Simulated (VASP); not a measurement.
# KMnAs: how cutoff and mesh change the moments, part 2 of 2

How far do the magnetic moments of KMnAs depend on cutoff and mesh? The starting structure is a computed structure from the Materials Project. The reference starts from ferromagnetic moments.

VASP 6.6.1.

Results so far: reference 3.68 μB on Mn; a 4×4×2 mesh 3.71 μB on Mn.

## (4) Run with a 10×10×6 mesh

Level of this step: PBEsol, spin-polarised from a ferromagnetic start; plane waves and PAW (As, Mn_pv, K_sv) (VASP).

Against step 2 the input has a 10×10×6 mesh.

Input file INCAR:

```
SYSTEM = KMnAs
PREC = Accurate
ENCUT = 400
EDIFF = 1E-07
NELM = 200
ISMEAR = 1
SIGMA = 0.15
LREAL = .FALSE.
ALGO = Normal
GGA = PS
NBANDS = 42
ISPIN = 2
MAGMOM = 0 0 4.8 4.8 0 0
LASPH = .TRUE.
LMAXMIX = 4
LORBIT = 11
LWAVE = .FALSE.
LCHARG = .FALSE.
KPAR = 8
```

Input file POSCAR:

```
KMnAs
1.0
    4.3718670000      0.0000000000      0.0000000000
    0.0000000000      4.3718670000      0.0000000000
    0.0000000000      0.0000000000      7.9746310000
As Mn K
2 2 2
Direct
    0.0000000000      0.5000000000      0.8292650000
    0.5000000000      0.0000000000      0.1707350000
    0.0000000000      0.0000000000      0.0000000000
    0.5000000000      0.5000000000      0.0000000000
    0.0000000000      0.5000000000      0.3471420000
    0.5000000000      0.0000000000      0.6528580000
```

Input file KPOINTS:

```
Automatic mesh
0
Gamma
10 10 6
0 0 0
```

The projector-augmented-wave data sets are As, Mn_pv and K_sv (PBE family, release 64).

Launch:

```console
mpirun -np 8 vasp_std
```

Log:

```text
[banner, memory and clock lines left out]
running    8 mpi-ranks, on    1 nodes
[...]
[... a notice as in an earlier step ...]

 [... a notice as in an earlier step ...]

 LDA part: xc-table for (Slater+PW92), standard interpolation
 POSCAR, INCAR and KPOINTS ok, starting setup
[...]
entering main loop
       N       E                     dE             d eps       ncg     rms          rms(c)
DAV:   1     0.427896203384E+03    0.42790E+03   -0.23854E+04 15656   0.102E+03
DAV:   2    -0.544656599584E+01   -0.43334E+03   -0.41385E+03 14636   0.333E+02
DAV:   3    -0.347352882574E+02   -0.29289E+02   -0.28867E+02 20034   0.862E+01
DAV:   4    -0.356786183580E+02   -0.94333E+00   -0.93198E+00 20136   0.116E+01
[...]
DAV:  16    -0.329055547106E+02   -0.13749E-05   -0.96250E-07 15182   0.572E-03    0.390E-03
DAV:  17    -0.329055551106E+02   -0.39994E-06   -0.10255E-06 14240   0.435E-03    0.134E-03
DAV:  18    -0.329055551684E+02   -0.57845E-07   -0.11825E-07 13486   0.177E-03
   1 F= -.32905555E+02 E0= -.32905693E+02  d E =0.414948E-03  mag=     8.0907
```

Run time: 1.9 min. Hardware: 8 MPI ranks of Intel Xeon Platinum 8375C at 2.90GHz (Ice Lake), shared host; peak memory 5 GiB.

From OUTCAR (step 4):

```text
  Total       -2.7217795     -2.7217795     -2.0525596      0.0000000      0.0000000      0.0000000
  in kB      -28.6100783    -28.6100783    -21.5755505      0.0000000      0.0000000      0.0000000
  external PRESSURE =     -26.2652357 kB  Pullay stress =       0.0000000 kB

 POSITION                                       TOTAL-FORCE (eV/Angst)
 -----------------------------------------------------------------------------------
      0.00000      2.18593      6.61308         0.000000     -0.000000      0.350498
      2.18593      0.00000      1.36155         0.000000      0.000000     -0.350498
      0.00000      0.00000      0.00000         0.000000      0.000000     -0.000000
      2.18593      2.18593      0.00000         0.000000     -0.000000     -0.000000
      0.00000      2.18593      2.76833         0.000000      0.000000     -0.112649
      2.18593      0.00000      5.20630        -0.000000     -0.000000      0.112649
 -----------------------------------------------------------------------------------
    total drift:                                0.000000      0.000000     -0.000000

  FREE ENERGIE OF THE ION-ELECTRON SYSTEM (eV)
  ---------------------------------------------------
  free  energy   TOTEN  =       -32.9055551684 eV

  energy  without entropy=      -32.9059701160  energy(sigma->0) =      -32.90569348

 magnetization (x)
# of ion       s       p       d       tot
------------------------------------------
    1        0.005  -0.070   0.010  -0.055
    2        0.005  -0.070   0.010  -0.055
    3        0.038   0.038   3.600   3.676
    4        0.038   0.038   3.600   3.676
    5        0.004   0.006   0.009   0.019
    6        0.004   0.006   0.009   0.019
--------------------------------------------------
tot          0.093  -0.051   7.236   7.278

[... 1 part as in an earlier step ...]

[... 2 further parts left out ...]
[key lines of the parts left out:]
E-fermi :   3.3020
```

A 10×10×6 mesh: the moments inside the Mn spheres have a mean size of 3.68 μB, and the cell carries 8.09 μB, with no gap.

## (5) Run with a cutoff of 550 eV

Against step 2 the input has ENCUT = 550.

Changes to INCAR since step 4:

```diff
@@ -2,3 +2,3 @@
 PREC = Accurate
-ENCUT = 400
+ENCUT = 550
 EDIFF = 1E-07
```

POSCAR is that of step 4.

Input file KPOINTS:

```
Automatic mesh
0
Gamma
8 8 4
0 0 0
```

Launch:

```console
mpirun -np 8 vasp_std
```

Log:

```text
[... set-up lines as in an earlier step ...]
 entering main loop
       N       E                     dE             d eps       ncg     rms          rms(c)
DAV:   1     0.514132502908E+03    0.51413E+03   -0.27682E+04  8264   0.128E+03
DAV:   2     0.232752724983E+01   -0.51180E+03   -0.48759E+03  7680   0.382E+02
DAV:   3    -0.344605413130E+02   -0.36788E+02   -0.36168E+02 10672   0.101E+02
DAV:   4    -0.356626689107E+02   -0.12021E+01   -0.11879E+01 10672   0.142E+01
[...]
DAV:  16    -0.329064581920E+02   -0.13887E-05   -0.94058E-07  8330   0.565E-03    0.380E-03
DAV:  17    -0.329064585744E+02   -0.38237E-06   -0.10117E-06  7616   0.439E-03    0.130E-03
DAV:  18    -0.329064586214E+02   -0.46973E-07   -0.10450E-07  7022   0.173E-03
   1 F= -.32906459E+02 E0= -.32906828E+02  d E =0.110872E-02  mag=     8.1072
```

It took 1.8 min on 8 MPI ranks; peak memory 5.3 GiB.

From OUTCAR (step 5):

```text
  Total       -2.4454999     -2.4454999     -1.7784873      0.0000000      0.0000000      0.0000000
  in kB      -25.7059555    -25.7059555    -18.6946300      0.0000000      0.0000000      0.0000000
  external PRESSURE =     -23.3688470 kB  Pullay stress =       0.0000000 kB

 POSITION                                       TOTAL-FORCE (eV/Angst)
 -----------------------------------------------------------------------------------
      0.00000      2.18593      6.61308         0.000000      0.000000      0.346311
      2.18593      0.00000      1.36155         0.000000     -0.000000     -0.346311
      0.00000      0.00000      0.00000         0.000000      0.000000      0.000000
      2.18593      2.18593      0.00000         0.000000     -0.000000      0.000000
      0.00000      2.18593      2.76833         0.000000     -0.000000     -0.113450
      2.18593      0.00000      5.20630         0.000000     -0.000000      0.113450
 -----------------------------------------------------------------------------------
    total drift:                                0.000000      0.000000      0.000000

  FREE ENERGIE OF THE ION-ELECTRON SYSTEM (eV)
  ---------------------------------------------------
  free  energy   TOTEN  =       -32.9064586214 eV

  energy  without entropy=      -32.9075673404  energy(sigma->0) =      -32.90682819

[... 2 parts as in an earlier step ...]

[... 2 further parts left out ...]
[key lines of the parts left out:]
E-fermi :   3.2987
```

A cutoff of 550 eV: the moments inside the Mn spheres have a mean size of 3.68 μB, and the cell carries 8.11 μB, with no gap.

## (6) All runs side by side

```tsv
run	mean size of the moment on Mn (μB)	cell (μB)	gap on the mesh (eV)	core minutes
reference	3.68	8.11	none	8.93
a 4×4×2 mesh	3.71	8.21	none	2.32
a 10×10×6 mesh	3.68	8.09	none	15.6
a cutoff of 550 eV	3.68	8.11	none	14.4
```

Core minutes are wall time times ranks of the run shown, on a shared host.

## (7) Outcome

| Item | Value |
| --- | --- |
| mean size of the moment on Mn, reference | 3.68 μB |
| mean size of the moment on Mn, a 4×4×2 mesh | 3.71 μB |
| mean size of the moment on Mn, a 10×10×6 mesh | 3.68 μB |
| mean size of the moment on Mn, a cutoff of 550 eV | 3.68 μB |

In words: The Mn moment is 3.68 μB in the reference and moves most with a 4×4×2 mesh, by +0.025 μB. On finer settings it changes by -0.006 μB with a 10×10×6 mesh and +0.000 μB with a cutoff of 550 eV. The functional and the magnetic order aren't tested here. Further runs on this material are not shown.

[Lines on the potential files, build, host, timing and source positions are cut from VASP's logs without a mark.]

[Logs are printed without paths, hosts, clocks, repeated set-up lines and the standing remarks that a program may print on its own settings, such as how far it seeks lower states.]

[Hosts, paths, dates, database ids (printed as entryN), source tags and the programs' standing remarks are cut or masked in the printed files.]
